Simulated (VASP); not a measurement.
**Adsorption of COS on the (0 0 1) face of PtSe2**

Aim: how strongly COS binds to the (0 0 1) face of PtSe2, and how it shifts the vacuum level. The molecule starts over a hollow site, flat. The start is a cell from a database of measured crystal structures.

Method: PBE; plane waves and PAW (Se, Pt), in the first sound run; inputs show where later runs differ, in VASP 6.6.1.

This is a report of a sequence of runs, with most program output left out.

The database entry behind the starting cell has ideal inner coordinates that were not refined, so it need not match the best structure at ambient conditions.

### 1. The structure

The cell holds 12 atoms: 8 Se and 4 Pt. Cell: a = 7.448 Å, b = 7.448 Å, c = 20.531 Å, α = 90.0°, β = 90.0°, γ = 120.0°. It derives from PtSe2. the (0 0 1) slab of PtSe2, cut from the database cell. Vacuum lies along c.

### 2. Relaxing the slab

The free atoms relax, while those held by selective dynamics keep their cut positions.

INCAR reads:

```
SYSTEM = PtSe2
PREC = Normal
ENCUT = 400
EDIFF = 1E-05
NELM = 120
ISMEAR = 0
SIGMA = 0.05
LREAL = Auto
ALGO = Fast
GGA = PE
NBANDS = 56
LASPH = .TRUE.
LORBIT = 11
LWAVE = .FALSE.
LCHARG = .FALSE.
NCORE = 4
IBRION = 2
NSW = 40
ISIF = 2
EDIFFG = -0.03
POTIM = 0.4
MAXMIX = 40
IDIPOL = 3
LDIPOL = .TRUE.
DIPOL = 0.5 0.5 0.437
```

POSCAR reads:

```
PtSe2
1.0
    7.4480012092      0.0000000000      0.0000000000
   -3.7240006046      6.4501582546      0.0000000000
    0.0000000000      0.0000000000     20.5310000000
Se Pt
8 4
Selective dynamics
Direct
    0.3333333300      0.1666666700      0.3750426200  F F F
    0.3333333300      0.6666666700      0.3750426200  F F F
    0.8333333300      0.1666666700      0.3750426200  F F F
    0.8333333300      0.6666666700      0.3750426200  F F F
    0.1666666700      0.3333333300      0.4983196100  T T T
    0.1666666700      0.8333333300      0.4983196100  T T T
    0.6666666700      0.3333333300      0.4983196100  T T T
    0.6666666700      0.8333333300      0.4983196100  T T T
    0.0000000000      0.0000000000      0.4366811200  T T T
    0.0000000000      0.5000000000      0.4366811200  T T T
    0.5000000000      0.0000000000      0.4366811200  T T T
    0.5000000000      0.5000000000      0.4366811200  T T T
```

KPOINTS reads:

```
Automatic mesh
0
Gamma
3 3 1
0 0 0
```

The projector-augmented-wave data sets are Se and Pt (PBE family, release 64).

Run with:

```
mpirun -np 4 vasp_std
```

The job ended after 65 s (4 MPI ranks of Intel Xeon 6975P-C (Granite Rapids), shared host; peak memory 0.84 GiB; 3.8 min of CPU time).

The gap is read on the k-mesh alone, so it is an upper bound where the band edges lie off the mesh. The run keeps the 6 symmetry operations of its start, so it cannot find a distortion of lower symmetry.

Relaxation path:

```
step  energy less that of the first step (eV)  largest force (eV/Å)
   1                                   0.0000                0.6706
   2                                  -0.0550                0.3808
   3                                  -0.0804                0.4683
   4                                  -0.0820                0.5335
   5                                  -0.1242                0.2721
   6                                  -0.1435                0.0388
   7                                  -0.1442                0.0430
   8                                  -0.1440                0.0399
   9                                  -0.1446                0.0057
```

The atoms that moved most (Å):

```
atom     dx     dy     dz  length
 Se5  0.000  0.000  0.110   0.110
 Se6  0.000  0.000  0.110   0.110
 Se7  0.000  0.000  0.110   0.110
 Se8  0.000  0.000  0.110   0.110
 Pt9  0.000  0.000  0.056   0.056
Pt10  0.000  0.000  0.056   0.056
Pt11  0.000  0.000  0.056   0.056
Pt12  0.000  0.000  0.056   0.056
```

Final coordinates:

```xyz
12
Lattice="7.4480 0.0000 0.0000 -3.7240 6.4502 0.0000 0.0000 0.0000 20.5310" Properties=species:S:1:pos:R:3
Se    1.8620    1.0750    7.7000
Se    0.0000    4.3001    7.7000
Se    5.5860    1.0750    7.7000
Se    3.7240    4.3001    7.7000
Se    0.0000    2.1501   10.3408
Se   -1.8620    5.3751   10.3408
Se    3.7240    2.1501   10.3408
Se    1.8620    5.3751   10.3408
Pt    0.0000    0.0000    9.0214
Pt   -1.8620    3.2251    9.0214
Pt    3.7240    0.0000    9.0214
Pt    1.8620    3.2251    9.0214
```

This step gave:

| Quantity | Value |
| --- | --- |
| electronic cycles | 90 |
| electrons | 88 |
| free energy (TOTEN) | -57.1721 eV |
| Fermi energy | -2.671 eV |
| metallic | no |
| dipole moment | 0, 0, 4.60e-5 e·Å |
| gap on the k-mesh | 1.633 eV |
| least direct gap on the k-mesh | 1.703 eV |

The run ended after 9 ionic steps, 0.145 eV below its first step, once the forces on the free atoms met EDIFFG = -0.03.

### 3. Potential and states of the slab

A static run writes the electrostatic potential without exchange and correlation (LVHAR), which is flat in the vacuum and gives the level to count from. The dipole correction cancels the field that unlike faces would set up across the vacuum.

INCAR reads:

```
SYSTEM = PtSe2
PREC = Normal
ENCUT = 400
EDIFF = 1E-06
NELM = 120
ISMEAR = 0
SIGMA = 0.05
LREAL = Auto
ALGO = Fast
GGA = PE
NBANDS = 72
LASPH = .TRUE.
LORBIT = 11
LWAVE = .FALSE.
LCHARG = .TRUE.
IDIPOL = 3
LDIPOL = .TRUE.
DIPOL = 0.5 0.5 0.439
LVHAR = .TRUE.
LVACPOTAV = .TRUE.
LELF = .TRUE.
NEDOS = 1500
```

POSCAR reads:

```
PtSe2
1.0
    7.4480012092      0.0000000000      0.0000000000
   -3.7240006046      6.4501582546      0.0000000000
    0.0000000000      0.0000000000     20.5310000000
Se Pt
8 4
Direct
    0.3333333300      0.1666666700      0.3750426200
    0.3333333300      0.6666666700      0.3750426200
    0.8333333300      0.1666666700      0.3750426200
    0.8333333300      0.6666666700      0.3750426200
    0.1666666700      0.3333333300      0.5036682994
    0.1666666700      0.8333333300      0.5036682994
    0.6666666700      0.3333333300      0.5036682994
    0.6666666700      0.8333333300      0.5036682994
    0.0000000000      0.0000000000      0.4394031820
    0.0000000000      0.5000000000      0.4394031820
    0.5000000000      0.0000000000      0.4394031820
    0.5000000000      0.5000000000      0.4394031820
```

KPOINTS is that of step 2.

Run with:

```
mpirun -np 4 vasp_std
```

Wall time 19 s (4 MPI ranks); peak memory 0.86 GiB; 67 s of CPU time.

Numbers from this step:

- electronic cycles: 21
- Fermi energy: -2.721 eV
- dipole moment: 0, 0, 4.10e-5 e·Å
- vacuum levels: 2.74, 2.74 eV
- ionisation potentials of the upper and lower face: 5.690, 5.690 eV
- electron affinities of the upper and lower face: 4.057, 4.057 eV

The density of states has structure finer than the step of the table below, so its rows give means over 1 eV, whole bins alone (the curve runs from -12.0 to 9.47 eV). Peaks (eV: height): total -4.8: 44.5, 1.7: 51.2, 7.1: 41.3, 7.7: 45.0; Se s -3.4: 0.931, 1.7: 1.02, 6.2: 0.842, 7.1: 1.09; Se p -1.4: 12.8, -0.6: 13.1, -0.1: 13.3, 1.7: 15.9; Se d 5.5: 1.93, 7.1: 1.98, 7.7: 1.77, 8.2: 2.27; Pt s -5.6: 3.25, -1.9: 2.21, 5.5: 5.99, 6.3: 3.37.

Means over bins of 0.083 eV. Density of states against energy, zero at the valence-band top; means over each step; values in states/eV/cell:

```
energy (eV)    total     Se s    Se p    Se d     Pt s     Pt p     Pt d
         -7        0        0       0       0        0        0        0
         -6     3.15   0.0485   0.818  0.0200    0.589   0.0134    0.609
         -5     16.2    0.219    3.69   0.128    0.570    0.254     7.54
         -4     11.5    0.218    2.56  0.0798    0.354    0.349     5.00
         -3     8.52    0.119    1.28  0.0672    0.106    0.172     5.28
         -2     12.9    0.190    1.89  0.0834    0.579    0.355     7.65
         -1     13.4    0.109    4.61  0.0444   0.0456    0.908     4.23
          0     5.99  0.00581    2.94  0.0143   8.2e-4    0.337    0.876
          1  0.00354   1.5e-4  9.6e-4  5.2e-5        0   7.6e-5  0.00116
          2     12.3    0.313    3.96   0.165   0.0188   0.0689     4.09
          3     3.62   3.6e-4    1.59  0.0521   5.2e-5  0.00709     1.09
          4   0.0975   0.0129  5.2e-4  6.1e-5  0.00938        0   7.9e-4
          5     4.52    0.165   0.348   0.243    0.707    0.110   0.0968
          6     12.1    0.272    1.02   0.568     1.23    0.439    0.192
          7     10.3    0.247   0.493   0.359    0.250    0.330    0.142
          8     12.8    0.184   0.556   0.735   0.0447    0.848    0.189
```

Zero at the Fermi level. The planar average of the electrostatic potential by height:

height (Å), planar average of the electrostatic potential (eV) and a bar from the least value:
```
        0        5.5 ##############################
        1        5.5 ##############################
        2        5.5 ##############################
        3        5.5 ##############################
        4        5.5 ##############################
        5        5.4 ##############################
        6        5.2 #############################
        7       -0.4 ###################
        8       -7.9 ######
        9      -11.1 
       10       -8.0 ######
       11       -1.1 ##################
       12        5.1 #############################
       13        5.4 ##############################
       14        5.5 ##############################
       15        5.5 ##############################
       16        5.5 ##############################
       17        5.5 ##############################
       18        5.5 ##############################
       19        5.5 ##############################
       20        5.5 ##############################
```

Density of states in the PAW spheres, an atom over height of the layer and energy from the Fermi level.

Values in states/eV, 22 rows by 3 columns, each cell a mean:
```
0.00 0.00 0.00
0.03 0.01 0.03
0.86 0.70 0.86
0.58 1.22 0.58
0.48 1.04 0.48
0.47 1.04 0.47
0.24 0.63 0.23
0.43 3.70 0.43
0.07 1.36 0.07
0.07 1.29 0.07
0.35 2.04 0.35
0.55 2.26 0.55
0.26 1.04 0.26
0.42 1.51 0.42
0.75 3.38 0.75
0.29 1.03 0.29
0.24 0.65 0.24
0.06 0.16 0.06
0.00 0.00 0.00
0.00 0.00 0.00
0.00 0.00 0.00
0.00 0.00 0.00
```
Columns: height of the layer (Å) from 7.7 to 10.3; rows upwards: energy from the Fermi level (eV) from -7.9 to 0.5.

ELF in the ca plane at fractional y = 0.000, with atoms of Pt within 0.2 Å of it. It is the smooth field of the valence electrons, not physical close to the nuclei.

Values, 11 rows by 16 columns, each cell a mean:
```
0.00 0.00 0.00 0.00 0.00 0.01 0.04 0.24 0.17 0.22 0.20 0.03 0.00 0.00 0.00 0.00
0.00 0.00 0.00 0.00 0.02 0.06 0.30 0.48 0.34 0.37 0.47 0.25 0.04 0.02 0.00 0.00
0.00 0.00 0.00 0.01 0.03 0.15 0.58 0.68 0.31 0.40 0.70 0.51 0.10 0.05 0.00 0.00
0.00 0.00 0.00 0.00 0.06 0.08 0.38 0.55 0.34 0.38 0.55 0.32 0.05 0.03 0.00 0.00
0.00 0.00 0.00 0.00 0.02 0.01 0.06 0.25 0.21 0.25 0.21 0.05 0.01 0.00 0.00 0.00
0.00 0.00 0.00 0.00 0.00 0.00 0.03 0.25 0.14 0.20 0.19 0.02 0.01 0.00 0.00 0.00
0.00 0.00 0.00 0.00 0.01 0.02 0.12 0.31 0.28 0.30 0.28 0.09 0.01 0.00 0.00 0.00
0.00 0.00 0.00 0.00 0.03 0.11 0.49 0.63 0.33 0.39 0.64 0.42 0.07 0.04 0.00 0.00
0.00 0.00 0.00 0.02 0.08 0.13 0.54 0.66 0.32 0.40 0.67 0.47 0.09 0.05 0.00 0.00
0.00 0.00 0.00 0.00 0.00 0.03 0.19 0.37 0.31 0.33 0.35 0.15 0.02 0.01 0.00 0.00
0.00 0.00 0.00 0.00 0.02 0.00 0.03 0.25 0.15 0.20 0.19 0.02 0.02 0.00 0.00 0.00
```
Columns run along c (16.0 Å, from fractional 0.02 to 0.80 of the cell), rows up along a (7.4 Å). Atoms in or near the plane, at fractional coordinates: Pt at (0.44, 0.00), Pt at (0.44, 0.50).

Electrostatic potential energy in the ca plane at fractional y = 0.000, with atoms of Pt within 0.2 Å of it. With pseudopotentials it is smooth inside the atoms' cores, unlike the true potential.

Ten even steps from '0' (-40 eV) to '9' (3 eV), each cell a mean:
```
99999999999999999830000699999999999999999999
99999999999999999861003799999999999999999999
99999999999999999887668899999999999999999999
99999999999999998888888888999999999999999999
99999999999999988889998888999999999999999999
99999999999999988888998888999999999999999999
99999999999999998888888889999999999999999999
99999999999999999874236899999999999999999999
99999999999999999840001799999999999999999999
99999999999999999820000589999999999999999999
99999999999999999830000699999999999999999999
99999999999999999861003799999999999999999999
99999999999999999887668899999999999999999999
99999999999999998888888888999999999999999999
99999999999999988889998888999999999999999999
99999999999999988888998888999999999999999999
99999999999999998888888889999999999999999999
99999999999999999874236899999999999999999999
99999999999999999840001799999999999999999999
99999999999999999820000589999999999999999999
```
Columns run along c (16.0 Å, from fractional 0.08 to 0.86 of the cell; values clipped at the 3rd and 97th percentile), rows up along a (7.4 Å). Atoms in or near the plane, at fractional coordinates: Pt at (0.44, 0.00), Pt at (0.44, 0.50).

Valence density in the ca plane at fractional y = 0.000, with atoms of Pt within 0.2 Å of it. It is the smooth field of the valence electrons, not physical close to the nuclei.

Values in e/Å³, 11 rows by 16 columns, each cell a mean:
```
0.0 0.0 0.0 0.0 0.0 0.0 0.6 2.2 0.8 0.1 0.0 0.0 0.0 0.0 0.0 0.0
0.0 0.0 0.0 0.0 0.0 0.1 0.3 0.6 0.3 0.1 0.0 0.0 0.0 0.0 0.0 0.0
0.0 0.0 0.0 0.0 0.0 0.2 0.3 0.2 0.3 0.2 0.0 0.0 0.0 0.0 0.0 0.0
0.0 0.0 0.0 0.0 0.0 0.1 0.3 0.4 0.3 0.1 0.0 0.0 0.0 0.0 0.0 0.0
0.0 0.0 0.0 0.0 0.0 0.1 0.5 1.8 0.6 0.1 0.0 0.0 0.0 0.0 0.0 0.0
0.0 0.0 0.0 0.0 0.0 0.0 0.8 2.9 1.0 0.1 0.0 0.0 0.0 0.0 0.0 0.0
0.0 0.0 0.0 0.0 0.0 0.1 0.4 1.2 0.5 0.1 0.0 0.0 0.0 0.0 0.0 0.0
0.0 0.0 0.0 0.0 0.0 0.1 0.3 0.3 0.3 0.2 0.0 0.0 0.0 0.0 0.0 0.0
0.0 0.0 0.0 0.0 0.0 0.2 0.3 0.2 0.3 0.2 0.0 0.0 0.0 0.0 0.0 0.0
0.0 0.0 0.0 0.0 0.0 0.1 0.3 0.9 0.4 0.1 0.0 0.0 0.0 0.0 0.0 0.0
0.0 0.0 0.0 0.0 0.0 0.0 0.7 2.7 0.9 0.1 0.0 0.0 0.0 0.0 0.0 0.0
```
Columns run along c (16.0 Å, from fractional 0.08 to 0.86 of the cell), rows up along a (7.4 Å). Atoms in or near the plane, at fractional coordinates: Pt at (0.44, 0.00), Pt at (0.44, 0.50).

The map of layer states is cut here 0.5 eV above the Fermi level, so it leaves out the states above that.

The vacuum level lies 5.69 eV above the highest filled level at the upper face; both faces agree, as the slab has next to no dipole.

The program found no field-free point at its default tolerance, but its printed level agrees with the flat part of the planar average.

### 4. The free molecule

This step: PBE; plane waves and PAW (O, C, S) (VASP 6.6.1).

System of this step: CSO (COS). The cell holds 3 atoms: 1 O, 1 C and 1 S. Its edges and angles: a = 12.000 Å, b = 14.500 Å, c = 12.000 Å, α = 90.0°, β = 90.0°, γ = 90.0°. Vacuum lies along a, b and c.

The adsorption energy needs the molecule on its own, relaxed in a large box with the same cutoff and functional.

INCAR reads:

```
SYSTEM = CSO
PREC = Normal
ENCUT = 400
EDIFF = 1E-05
NELM = 120
ISMEAR = 0
SIGMA = 0.01
LREAL = Auto
ALGO = Fast
GGA = PE
NBANDS = 14
LORBIT = 11
LWAVE = .FALSE.
LCHARG = .FALSE.
NCORE = 4
LASPH = .TRUE.
IBRION = 2
NSW = 40
ISIF = 2
EDIFFG = -0.03
POTIM = 0.4
MAXMIX = 40
ISYM = 0
```

POSCAR reads:

```
CSO
1.0
   12.0000000000      0.0000000000      0.0000000000
    0.0000000000     14.5000000000      0.0000000000
    0.0000000000      0.0000000000     12.0000000000
O C S
1 1 1
Direct
    0.5284768700      0.5953677800      0.5000000000
    0.5037340800      0.5125148300      0.5000000000
    0.4715231300      0.4046322200      0.5000000000
```

KPOINTS reads:

```
Automatic mesh
0
Gamma
1 1 1
0 0 0
```

The projector-augmented-wave data sets are O, C and S (PBE family, release 64).

Run with:

```
mpirun -np 4 vasp_gam
```

Wall time 32 s (4 MPI ranks); peak memory 0.97 GiB; 1.8 min of CPU time.

Step by step:

```
step  energy less that of the first step (eV)  largest force (eV/Å)
   1                                   0.0000                5.0046
   2                                   4.4365               53.2908
   3                                  -0.1039                3.3218
   4                                  -0.1454                2.2072
   5                                  -0.1691                2.2590
   6                                  -0.0240                5.1480
   7                                  -0.2295                0.2890
   8                                  -0.2295                0.3279
   9                                  -0.2202                1.3173
  10                                  -0.2300                0.0265
```

The atoms that moved most (Å):

```
atom      dx      dy     dz  length
  O1  -0.014  -0.057  0.000   0.058
  S3   0.013   0.053  0.000   0.054
```

The relaxed structure:

```xyz
3
Lattice="12.0000 0.0000 0.0000 0.0000 14.5000 0.0000 0.0000 0.0000 12.0000" Properties=species:S:1:pos:R:3
O     6.3277    8.5763    6.0000
C     6.0458    7.4353    6.0000
S     5.6712    5.9199    6.0000
```

Numbers from this step:

| Item | Value |
| --- | --- |
| electronic cycles | 103 |
| electrons | 16 |
| free energy (TOTEN) | -19.87 eV |
| gap between the highest filled and lowest empty level | 5.474 eV |

The run ended after 10 ionic steps, 0.230 eV below its first step, once the forces on the free atoms met EDIFFG = -0.03.

Energy at zero smearing: -19.86532 eV.

### 5. Relaxing the adsorbed molecule

This step: PBE; plane waves and PAW (Se, Pt, O, C, S) (VASP 6.6.1).

System of this step: Pt4CSe8SO. The cell holds 15 atoms: 8 Se, 4 Pt, 1 O, 1 C and 1 S. Cell: a = 7.448 Å, b = 7.448 Å, c = 20.531 Å, α = 90.0°, β = 90.0°, γ = 120.0°. It derives from PtSe2. COS (flat) over a hollow site of the (0 0 1) slab of PtSe2, cut from the database cell. Vacuum lies along c.

The molecule is set on the slab as cut, not on the relaxed one, and relaxes with the free layers. ISYM = 0 lifts the symmetry, but a start on a mirror plane can still stay on it.

INCAR reads:

```
SYSTEM = Pt4CSe8SO
PREC = Normal
ENCUT = 400
EDIFF = 1E-05
NELM = 120
ISMEAR = 0
SIGMA = 0.05
LREAL = Auto
ALGO = Fast
GGA = PE
NBANDS = 67
LASPH = .TRUE.
LORBIT = 11
LWAVE = .FALSE.
LCHARG = .FALSE.
NCORE = 4
IBRION = 2
NSW = 70
ISIF = 2
EDIFFG = -0.05
POTIM = 0.4
MAXMIX = 40
IDIPOL = 3
LDIPOL = .TRUE.
DIPOL = 0.5 0.5 0.474
ISYM = 0
```

POSCAR reads:

```
Pt4CSe8SO
1.0
    7.4480012092      0.0000000000      0.0000000000
   -3.7240006046      6.4501582546      0.0000000000
    0.0000000000      0.0000000000     20.5310000000
Se Pt O C S
8 4 1 1 1
Selective dynamics
Direct
    0.3333333300      0.1666666700      0.3750426200  F F F
    0.3333333300      0.6666666700      0.3750426200  F F F
    0.8333333300      0.1666666700      0.3750426200  F F F
    0.8333333300      0.6666666700      0.3750426200  F F F
    0.1666666700      0.3333333300      0.4983196100  T T T
    0.1666666700      0.8333333300      0.4983196100  T T T
    0.6666666700      0.3333333300      0.4983196100  T T T
    0.6666666700      0.8333333300      0.4983196100  T T T
    0.0000000000      0.0000000000      0.4366811200  T T T
    0.0000000000      0.5000000000      0.4366811200  T T T
    0.5000000000      0.0000000000      0.4366811200  T T T
    0.5000000000      0.5000000000      0.4366811200  T T T
    0.8333333300      0.6666666700      0.6249573800  T T T
    0.7003414800      0.4804126700      0.6249573800  T T T
    0.5271837100      0.2378918200      0.6249573800  T T T
```

KPOINTS reads:

```
Automatic mesh
0
Gamma
3 3 1
0 0 0
```

Potentials, in the order of the species: Se, Pt, O, C and S (PBE family, release 64).

Run with:

```
mpirun -np 4 vasp_std
```

Wall time 12 min (4 MPI ranks); peak memory 0.99 GiB.

Relaxation path (22 of 70):

```
step  energy less that of the first step (eV)  largest force (eV/Å)
   1                                   0.0000                4.9733
   4                                  -0.1818                2.4082
   8                                  -0.4966                1.9377
  11                                  -0.5846                1.4033
  14                                  -0.7018                1.3145
  17                                  -0.7684                1.7518
  21                                  -0.8844                1.4567
  24                                  -0.9798                3.2895
  27                                  -1.0232                1.8316
  31                                  -1.0437                0.4105
  34                                  -1.0887                0.4975
  37                                  -1.1066                0.9145
  40                                  -1.1235                0.8277
  44                                  -1.1454                0.2380
  47                                  -1.1523                0.4489
  50                                  -1.1537                0.5282
  54                                  -1.1568                0.3762
  57                                  -1.1627                0.2807
  60                                  -1.1665                0.1521
  63                                  -1.1683                0.4284
  67                                  -1.1764                0.4652
  70                                  -1.1819                0.5614
```

The atoms that moved most (Å):

```
atom      dx      dy     dz  length
 S15  -0.287   0.135  1.289   1.327
 C14  -0.142  -0.060  0.765   0.781
 O13  -0.048  -0.232  0.369   0.439
 Se8  -0.019  -0.002  0.104   0.106
 Se5  -0.006   0.004  0.105   0.105
 Se6   0.011  -0.004  0.098   0.099
 Se7   0.005  -0.005  0.079   0.079
 Pt9   0.001  -0.001  0.062   0.062
```

The relaxed structure:

```xyz
15
Lattice="7.4480 0.0000 0.0000 -3.7240 6.4502 0.0000 0.0000 0.0000 20.5310" Properties=species:S:1:pos:R:3
Se    1.8620    1.0750    7.7000
Se    0.0000    4.3001    7.7000
Se    5.5860    1.0750    7.7000
Se    3.7240    4.3001    7.7000
Se   -0.0059    2.1536   10.3355
Se   -1.8509    5.3712   10.3288
Se    3.7295    2.1446   10.3100
Se    1.8435    5.3729   10.3353
Pt    0.0006   -0.0007    9.0270
Pt   -1.8594    3.2266    9.0059
Pt    3.7227   -0.0001    9.0054
Pt    1.8597    3.2238    9.0168
O     3.6764    4.0678   13.2000
C     3.2850    3.0385   13.5965
S     2.7532    1.6697   14.1199
```

The run used up its steps with a largest force of 0.56 eV/Å at its last finished step, so it is continued.

(Part 1 of 2 ends here.)

[Lines on the potential files, build, host, timing and source positions are cut from VASP's logs without a mark.]

[Logs are printed without paths, hosts, clocks, repeated set-up lines and the standing remarks that a program may print on its own settings, such as how far it seeks lower states.]

[Hosts, paths, dates, database ids (printed as entryN), source tags and the programs' standing remarks are cut or masked in the printed files.]

[Runs that stopped without an error message from VASP are left out.]

[In band tables of VASP the shares of atoms and orbitals are scaled to a sum of 1 inside the atoms' spheres.]
